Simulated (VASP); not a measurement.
# CdAg (R-3m) in VASP: a series of runs, part 2 of 2

VASP 6.6.1.

### Step 4. Single point, PBEsol (equal xy, yz and zx shear strains of +1 %)

INCAR

```
SYSTEM = CdAg
ALGO     = Normal         ! electronic algorithm
EDIFF    = 1E-7           ! SCF threshold, eV
ENCUT    = 520            ! plane-wave cutoff, eV
GGA      = PS             ! functional
ISIF     = 2              ! what is computed and relaxed
ISMEAR   = -1             ! smearing method
LASPH    = .TRUE.         ! aspherical terms in the spheres
LCHARG   = .TRUE.         ! write CHGCAR
LELF     = .TRUE.         ! ELF
LREAL    = .FALSE.        ! projectors in reciprocal space
LVHAR    = .TRUE.       
LWAVE    = .FALSE.        ! write WAVECAR
NBANDS   = 18             ! bands
NELM     = 100            ! most SCF steps
PREC     = Accurate       ! precision mode
SIGMA    = 0.05           ! smearing width, eV
```

KPOINTS

```
k-points
0
G
  12 12 12
  0 0 0
```

POSCAR

```
CdAg
1.0
    3.3300000000      0.0166500000      0.0166500000
    0.0166500000      3.3300000000      0.0166500000
    0.0166500000      0.0166500000      3.3300000000
Cd Ag
1 1
Direct
    0.5000000000      0.5000000000      0.5000000000
    0.0000000000      0.0000000000      0.0000000000
```

Potentials or basis: VASP PAW PBE potentials, release 64 (Cd, Ag).

On the command line:

```bash
cat potpaw_PBE.64/Cd/POTCAR potpaw_PBE.64/Ag/POTCAR > POTCAR
mpirun -np 1 vasp_std > vasp.out
```

OUTCAR:

```text
SYSTEM = CdAg
   EDIFF = 1E-7
   ENCUT = 520
   GGA = PS
   ISIF = 2
   ISMEAR = -1
   LASPH = .TRUE.
   LREAL = .FALSE.
   NELM = 100
   PREC = Accurate

 ion  position               nearest neighbor table
   1  0.500  0.500  0.500-   2 2.87   2 2.87   2 2.87   2 2.87   2 2.87   2 2.87   2 2.91   2 2.91

   2  0.000  0.000  0.000-   1 2.87   1 2.87   1 2.87   1 2.87   1 2.87   1 2.87   1 2.91   1 2.91

  LATTYP: Found a trigonal (rhomboedric) cell.
 ALAT       =     3.3300832490
 COS(alpha) =     0.0100244988

  Lattice vectors:

 A1 = (   3.3300000000,   0.0166500000,   0.0166500000)
 A2 = (   0.0166500000,   3.3300000000,   0.0166500000)
 A3 = (   0.0166500000,   0.0166500000,   3.3300000000)

Analysis of symmetry for initial positions (statically):
=====================================================================
 Subroutine PRICEL returns:
 Original cell was already a primitive cell.

 Routine SETGRP: Setting up the symmetry group for a
 trigonal (rhombohedral) supercell.

 Subroutine GETGRP returns: Found 12 space group operations
 (whereof 12 operations were pure point group operations)
 out of a pool of 12 trial point group operations.

The static configuration has the point symmetry D_3d.

Analysis of symmetry for dynamics (positions and initial velocities):
=====================================================================
 Subroutine PRICEL returns:
 Original cell was already a primitive cell.

 Routine SETGRP: Setting up the symmetry group for a
 trigonal (rhombohedral) supercell.

 Subroutine GETGRP returns: Found 12 space group operations
 (whereof 12 operations were pure point group operations)
 out of a pool of 12 trial point group operations.

The dynamic configuration has the point symmetry D_3d.

 Subroutine INISYM returns: Found 12 space group operations
 (whereof 12 operations are pure point group operations),
 and found     1 'primitive' translations

----------------------------------------------------------------------------------------

                                     Primitive cell

  volume of cell :      36.9233

  direct lattice vectors                    reciprocal lattice vectors
     3.330000000  0.016650000  0.016650000     0.300315241 -0.001494106 -0.001494106
     0.016650000  3.330000000  0.016650000    -0.001494106  0.300315241 -0.001494106
     0.016650000  0.016650000  3.330000000    -0.001494106 -0.001494106  0.300315241

  length of vectors
     3.330083249  3.330083249  3.330083249     0.300322675  0.300322675  0.300322675

  position of ions in fractional coordinates (direct lattice)
     0.500000000  0.500000000  0.500000000
     0.000000000  0.000000000  0.000000000

  ion indices of the primitive-cell ions
   primitive index   ion index
                 1           1
                 2           2

----------------------------------------------------------------------------------------

 KPOINTS: k-points

Automatic generation of k-mesh.
 Grid dimensions read from file:
 generate k-points for:   12   12   12

 Generating k-lattice:

  Cartesian coordinates                     Fractional coordinates (reciprocal lattice)
     0.025026270 -0.000124509 -0.000124509     0.083333333 -0.000000000  0.000000000
    -0.000124509  0.025026270 -0.000124509    -0.000000000  0.083333333  0.000000000
    -0.000124509 -0.000124509  0.025026270     0.000000000  0.000000000  0.083333333

  Length of vectors
     0.025026890  0.025026890  0.025026890

  Shift w.r.t. Gamma in fractional coordinates (k-lattice)
     0.000000000  0.000000000  0.000000000

 Subroutine IBZKPT returns following result:
 ===========================================

 Found    189 irreducible k-points:

 Following reciprocal coordinates:
            Coordinates               Weight
  0.000000  0.000000  0.000000      1.000000
  0.083333  0.000000  0.000000      6.000000
  0.166667  0.000000  0.000000      6.000000
  0.250000  0.000000  0.000000      6.000000
  0.333333  0.000000  0.000000      6.000000
  0.416667 -0.000000  0.000000      6.000000
[... 16 lines left out ...]
  0.500000  0.166667  0.000000     12.000000
 -0.416667  0.166667  0.000000     12.000000
 [... further k-points ...]
   k-points           NKPTS =    189   k-points in BZ     NKDIM =    189   number of bands    NBANDS=     18
   number of dos      NEDOS =    301   number of ions     NIONS =      2
   total plane-waves  NPLWV =  21952
   dimension x,y,z NGX =    28 NGY =   28 NGZ =   28
   dimension x,y,z NGXF=    56 NGYF=   56 NGZF=   56
   ions per type =               1   1
   NGX,Y,Z   is equivalent  to a cutoff of  13.98, 13.98, 13.98 a.u.
   NGXF,Y,Z  is equivalent  to a cutoff of  27.96, 27.96, 27.96 a.u.
 SYSTEM =  CdAg
   PREC   = accura    normal or accurate (medium, high low for compatibility)
   ISTART =      0    job   : 0-new  1-cont  2-samecut
   ICHARG =      2    charge: 1-file 2-atom 10-const
   ISPIN  =      1    spin polarized calculation?
   LNONCOLLINEAR =      F non collinear calculations
   LSORBIT =      F    spin-orbit coupling
   LASPH  =      T    aspherical Exc in radial PAW
   ENCUT  =  520.0 eV  38.22 Ry    6.18 a.u.   6.19  6.19  6.19*2*pi/ulx,y,z
   NELM   =    100;   NELMIN=  2; NELMDL= -5     # of ELM steps
   EDIFF  = 0.1E-06   stopping-criterion for ELM
   LREAL  =      F    real-space projection
   EDIFFG = 0.1E-05   stopping-criterion for IOM
   NSW    =      0    number of steps for IOM
   IBRION =     -1    ionic relax: 0-MD 1-quasi-New 2-CG
   NFREE  =      0    steps in history (QN), initial steepest desc. (CG)
   ISIF   =      2    stress and relaxation
   ISYM   =      2    0-nonsym 1-usesym 2-fastsym
   POTIM  = 0.5000    time-step for ionic-motion
   TEBEG  =    0.0;   TEEND  =   0.0 temperature during run
   PSTRESS=    0.0 pullay stress
   NELECT =      23.0000    total number of electrons
   NUPDOWN=      -1.0000    fix difference up-down
   EMIN   =  10.00;   EMAX   =-10.00  energy-range for DOS
   EFERMI =   0.00;   METHOD = LEGACY
   ISMEAR =    -1;   SIGMA  =   0.05  broadening in eV -4-tet -1-fermi 0-gaus
   EFERMI_NEDOS =   21; number of points for ismear=-14 and -15
   IALGO  =     38    algorithm
   IMIX   =      4    mixing-type and parameters
     AMIX     =   0.40;   BMIX     =  1.00
     AMIX_MAG =   1.60;   BMIX_MAG =  1.00
  volume/ion in A,a.u.               =      18.46       124.59
  Fermi-wavevector in a.u.,A,eV,Ry     =   1.398140  2.642102 26.596611  1.954796
  Thomas-Fermi vector in A             =   2.521327
   LORBIT       =      0    0 simple, 1 ext, 2 COOP (PROOUT), +10 PAW based schemes
   GGA     = PS    functional components
   LHFCALC =     F    Hartree Fock is set to
   AEXX    =    0.0000 exact exchange contribution
   IVDW    =     0    specifies the selected vdW correction
   LEPSILON=     F    determine dielectric tensor
   LRPA    =     F    only Hartree local field effects (RPA)
 non-spin polarized calculation
  energy-cutoff  :      520.00
  volume of cell :       36.92
 maximum number of plane-waves:      1009
 NGX is ok and might be reduce to    28
   NGX = 13   NGY = 13   NGZ = 13

 number of electron      22.9999998 magnetization

 Free energy of the ion-electron system (eV)
  ---------------------------------------------------
  ext. energy  EPLUGINS =         0.00000000
  ---------------------------------------------------
  free energy    TOTEN  =        -4.65001079 eV

  energy without entropy =       -4.64551191  energy(sigma->0) =       -4.64776135

 E-fermi :   5.6352     XC(G=0): -12.0246

 val. band max:        5.6319647698   @ k =   0.5000   0.3333   0.3333
 cond. band min:       5.6359090796   @ k =   0.5000   0.4167   0.2500
 fundamental gap:      0.0039443098
 Fermi energy:         5.6351650764

 k-point     1 :       0.0000    0.0000    0.0000
  band No.  band energies     occupation
      1      -3.7160      2.00000
      2      -3.7160      2.00000
      3      -3.1742      2.00000
      4      -3.0160      2.00000
      5      -3.0160      2.00000
      6      -2.9749      2.00000
[... 10 lines left out ...]
     17      16.4686      0.00000
     18      22.4733      0.00000
[... 463 lines left out ...]
 k-point    24 :      -0.4167    0.1667    0.0000
  band No.  band energies     occupation
      1      -3.4537      2.00000
      2      -3.3167      2.00000
      3      -3.1678      2.00000
      4      -3.1290      2.00000
      5      -2.9935      2.00000
      6      -0.3777      2.00000
[... 10 lines left out ...]
     17      17.9163      0.00000
     18      18.4844      0.00000

 [... further k-points ...]

------------------------ aborting loop because EDIFF is reached ----------------------------------------

  FORCE on cell =-STRESS in cart. coord.  units (eV):
  Direction    XX          YY          ZZ          XY          YZ          ZX
  --------------------------------------------------------------------------------------
  -------------------------------------------------------------------------------------
  Total       -0.2977491     -0.2977491     -0.2977491     -0.1224488     -0.1224488     -0.1224488
  in kB      -12.9199478    -12.9199478    -12.9199478     -5.3133073     -5.3133073     -5.3133073
  external PRESSURE =     -12.9199478 kB  Pullay stress =       0.0000000 kB

 VOLUME and BASIS-vectors are now :
 -----------------------------------------------------------------------------
  energy-cutoff  :      520.00
  volume of cell :       36.92
      direct lattice vectors                 reciprocal lattice vectors
     3.330000000  0.016650000  0.016650000     0.300315241 -0.001494106 -0.001494106
     0.016650000  3.330000000  0.016650000    -0.001494106  0.300315241 -0.001494106
     0.016650000  0.016650000  3.330000000    -0.001494106 -0.001494106  0.300315241

 POSITION                                       TOTAL-FORCE (eV/Angst)
 -----------------------------------------------------------------------------------
      1.68165      1.68165      1.68165        -0.000000     -0.000000     -0.000000
      0.00000      0.00000      0.00000         0.000000      0.000000      0.000000
 -----------------------------------------------------------------------------------
    total drift:                                0.000000      0.000000      0.000000

  FREE ENERGIE OF THE ION-ELECTRON SYSTEM (eV)
  ---------------------------------------------------
  free  energy   TOTEN  =        -4.6500107909 eV

  energy  without entropy=       -4.6455119128  energy(sigma->0) =       -4.64776135
```

It took 84 s on 1 thread of Intel Xeon Platinum 8259CL at 2.50GHz (Skylake/Cascade Lake), shared host; peak memory 0.26 GiB.

What came out:

- Free energy: -4.6500 eV
- Pressure: -1.3 GPa
- Band gap on the k mesh: zero (an odd number of electrons rules out a gap without spin polarisation)

Stress tensor (GPa, compression positive):
```
-1.29 -0.53 -0.53
-0.53 -1.29 -0.53
-0.53 -0.53 -1.29
```

Levels at points of the mesh, in eV from the Fermi level:
```csv
k point,band 8,band 9,band 10,band 11,band 12,band 13,band 14,band 15
"(0.00, 0.00, 0.00)",-5.15,-4.28,-4.26,-4.26,5.02,5.02,5.09,9.62
"(0.50, 0.00, 0.00)",-4.95,-4.92,-4.69,-4.44,-2.84,10.32,10.35,10.69
"(0.50, 0.50, 0.00)",-4.37,-4.36,-4.02,-1.50,-1.39,1.41,1.90,11.22
"(0.50, 0.50, 0.50)",-5.74,-3.99,-3.99,2.38,4.06,4.12,4.23,4.23
```

Caveat: the cell differs from its parent crystal (equal xy, yz and zx shear strains of +1 %); the PAW data sets were made with another functional, which shifts forces and pressure a little.

### Step 5. Single point, PBEsol (equal xy, yz and zx shear strains of +2 %)

INCAR

```
SYSTEM = CdAg
PREC = Accurate
ENCUT = 520
EDIFF = 1E-7
ISMEAR = -1
SIGMA = 0.05
LREAL = .False.
LASPH = .True.
NELM = 60
ALGO = Normal
ISIF = 2
LWAVE = .False.
LCHARG = .False.
GGA = PS
NBANDS = 18
```

KPOINTS

```
Automatic mesh
0
Gamma
  12 12 12
  0 0 0
```

POSCAR

```
CdAg
1.0
    3.3300000000      0.0333000000      0.0333000000
    0.0333000000      3.3300000000      0.0333000000
    0.0333000000      0.0333000000      3.3300000000
Cd Ag
1 1
Direct
    0.5000000000      0.5000000000      0.5000000000
    0.0000000000      0.0000000000      0.0000000000
```

Potentials or basis: VASP PAW PBE potentials, release 64 (Cd, Ag).

On the command line:

```bash
cat potpaw_PBE.64/Cd/POTCAR potpaw_PBE.64/Ag/POTCAR > POTCAR
mpirun -np 1 vasp_std > vasp.out
```

OUTCAR:

```text
SYSTEM = CdAg
   PREC = Accurate
   ENCUT = 520
   EDIFF = 1E-7
   ISMEAR = -1
   LREAL = .False.
   LASPH = .True.
   NELM = 60
   ISIF = 2
   GGA = PS

 ion  position               nearest neighbor table
   1  0.500  0.500  0.500-   2 2.86   2 2.86   2 2.86   2 2.86   2 2.86   2 2.86   2 2.94   2 2.94

   2  0.000  0.000  0.000-   1 2.86   1 2.86   1 2.86   1 2.86   1 2.86   1 2.86   1 2.94   1 2.94

  LATTYP: Found a trigonal (rhomboedric) cell.
 ALAT       =     3.3303329834
 COS(alpha) =     0.0200959808

  Lattice vectors:

 A1 = (   3.3300000000,   0.0333000000,   0.0333000000)
 A2 = (   0.0333000000,   3.3300000000,   0.0333000000)
 A3 = (   0.0333000000,   0.0333000000,   3.3300000000)

Analysis of symmetry for initial positions (statically):
=====================================================================
 Subroutine PRICEL returns:
 Original cell was already a primitive cell.

 Routine SETGRP: Setting up the symmetry group for a
 trigonal (rhombohedral) supercell.

[... 162 lines left out ...]
  free energy    TOTEN  =        -4.64457633 eV

  energy without entropy =       -4.63982302  energy(sigma->0) =       -4.64219967

 E-fermi :   5.6545     XC(G=0): -12.0254

 val. band max:        5.6387363335   @ k =  -0.3333   0.2500  -0.0000
 cond. band min:       5.6719278288   @ k =  -0.4167   0.5000   0.2500
 fundamental gap:      0.0331914953
 Fermi energy:         5.6544698931

 k-point     1 :       0.0000    0.0000    0.0000
  band No.  band energies     occupation
      1      -3.7154      2.00000
      2      -3.7154      2.00000
      3      -3.1759      2.00000
      4      -3.0300      2.00000
      5      -3.0300      2.00000
      6      -2.9485      2.00000
[... 481 lines left out ...]
      5      -2.9931      2.00000
      6      -0.3651      2.00000
[... 10 lines left out ...]
     17      17.7598      0.00000
     18      18.6276      0.00000

 [... further k-points ...]

------------------------ aborting loop because EDIFF is reached ----------------------------------------

  FORCE on cell =-STRESS in cart. coord.  units (eV):
  Direction    XX          YY          ZZ          XY          YZ          ZX
  --------------------------------------------------------------------------------------
  -------------------------------------------------------------------------------------
  Total       -0.2761064     -0.2761064     -0.2761064     -0.2440043     -0.2440043     -0.2440043
  in kB      -11.9835019    -11.9835019    -11.9835019    -10.5902170    -10.5902170    -10.5902170
  external PRESSURE =     -11.9835019 kB  Pullay stress =       0.0000000 kB

 VOLUME and BASIS-vectors are now :
 -----------------------------------------------------------------------------
  energy-cutoff  :      520.00
  volume of cell :       36.92
      direct lattice vectors                 reciprocal lattice vectors
     3.330000000  0.033300000  0.033300000     0.300359777 -0.002973859 -0.002973859
     0.033300000  3.330000000  0.033300000    -0.002973859  0.300359777 -0.002973859
     0.033300000  0.033300000  3.330000000    -0.002973859 -0.002973859  0.300359777

 POSITION                                       TOTAL-FORCE (eV/Angst)
 -----------------------------------------------------------------------------------
      1.69830      1.69830      1.69830         0.000000      0.000000      0.000000
      0.00000      0.00000      0.00000        -0.000000     -0.000000      0.000000
 -----------------------------------------------------------------------------------
    total drift:                                0.000000      0.000000      0.000000

  FREE ENERGIE OF THE ION-ELECTRON SYSTEM (eV)
  ---------------------------------------------------
  free  energy   TOTEN  =        -4.6445763311 eV

  energy  without entropy=       -4.6398230171  energy(sigma->0) =       -4.64219967
```

OSZICAR:

```text
N       E                     dE             d eps       ncg     rms          rms(c)
DAV:   1     0.152434086557E+03    0.15243E+03   -0.11889E+04  6860   0.124E+03
DAV:   2    -0.196054859833E+01   -0.15439E+03   -0.14814E+03  7026   0.313E+02
DAV:   3    -0.509664249948E+01   -0.31361E+01   -0.31286E+01  7602   0.514E+01
DAV:   4    -0.510507684795E+01   -0.84343E-02   -0.84337E-02  7322   0.248E+00
DAV:   5    -0.510513886794E+01   -0.62020E-04   -0.62020E-04  7346   0.224E-01    0.666E+00
DAV:   6    -0.467612607488E+01    0.42901E+00   -0.14799E+00  6978   0.126E+01    0.424E+00
DAV:   7    -0.465177283238E+01    0.24353E-01   -0.39802E-02  7052   0.326E+00    0.265E+00
DAV:   8    -0.464477296538E+01    0.69999E-02   -0.86270E-03  7140   0.909E-01    0.429E-01
DAV:   9    -0.464456421728E+01    0.20875E-03   -0.11000E-03  7058   0.458E-01    0.930E-02
DAV:  10    -0.464457737404E+01   -0.13157E-04   -0.54687E-05  7344   0.981E-02    0.252E-02
DAV:  11    -0.464457630191E+01    0.10721E-05   -0.12718E-05  7092   0.597E-02    0.295E-03
DAV:  12    -0.464457641330E+01   -0.11139E-06   -0.42408E-07  7070   0.652E-03    0.184E-03
DAV:  13    -0.464457633113E+01    0.82168E-07   -0.41739E-08  3590   0.313E-03
   1 F= -.46445763E+01 E0= -.46421997E+01  d E =-.475331E-02
```

Run time: 1.7 min. Hardware: 1 thread of Intel Xeon Platinum 8259CL at 2.50GHz (Skylake/Cascade Lake), shared host; peak memory 0.26 GiB.

What came out:

- Free energy: -4.6446 eV
- Pressure: -1.2 GPa
- Band gap on the k mesh: zero (an odd number of electrons rules out a gap without spin polarisation)

Levels at points of the mesh, in eV from the Fermi level:
```
           k point  band 7  band 8  band 9  band 10  band 11  band 12  band 13  band 14  band 15  band 16
(0.00, 0.00, 0.00)   -5.17   -5.17   -4.31    -4.27    -4.27     4.98     4.98     5.12     9.61    10.82
(0.50, 0.00, 0.00)   -5.42   -4.98   -4.93    -4.71    -4.46    -2.86    10.26    10.33    10.60    10.64
(0.50, 0.50, 0.00)   -4.89   -4.39   -4.37    -4.04    -1.57    -1.35     1.34     1.94    11.01    11.91
(0.50, 0.50, 0.50)   -5.76   -5.76   -4.01    -4.01     2.31     3.88     3.98     4.28     4.28     4.43
```

Caveat: the cell differs from its parent crystal (equal xy, yz and zx shear strains of +2 %); the PAW data sets were made with another functional, which shifts forces and pressure a little.

### Step 6. Overview

| cell | gap on the mesh (eV) | pressure (GPa) |
| --- | --- | --- |
| a = 3.330 Å, angles 91.1°, 2 atoms | none | -1.2 |
| a = 3.330 Å, angles 90.6°, 2 atoms | none | -1.3 |
| a = 3.330 Å, angles 89.4°, 2 atoms | none | -1.3 |
| a = 3.330 Å, angles 88.8°, 2 atoms | none | -1.2 |

Alike in all rows: task single point; level PBEsol; potentials or basis VASP PAW PBE potentials, release 64 (Cd, Ag); no spin polarisation; k mesh 12 × 12 × 12; cutoff (eV) 520; smearing fermi-dirac 0.05 eV.

Caveats: the PAW data sets were made with another functional, which shifts forces and pressure a little.

Total energies depend on the potentials used, so only differences within one code and one set of settings carry meaning.
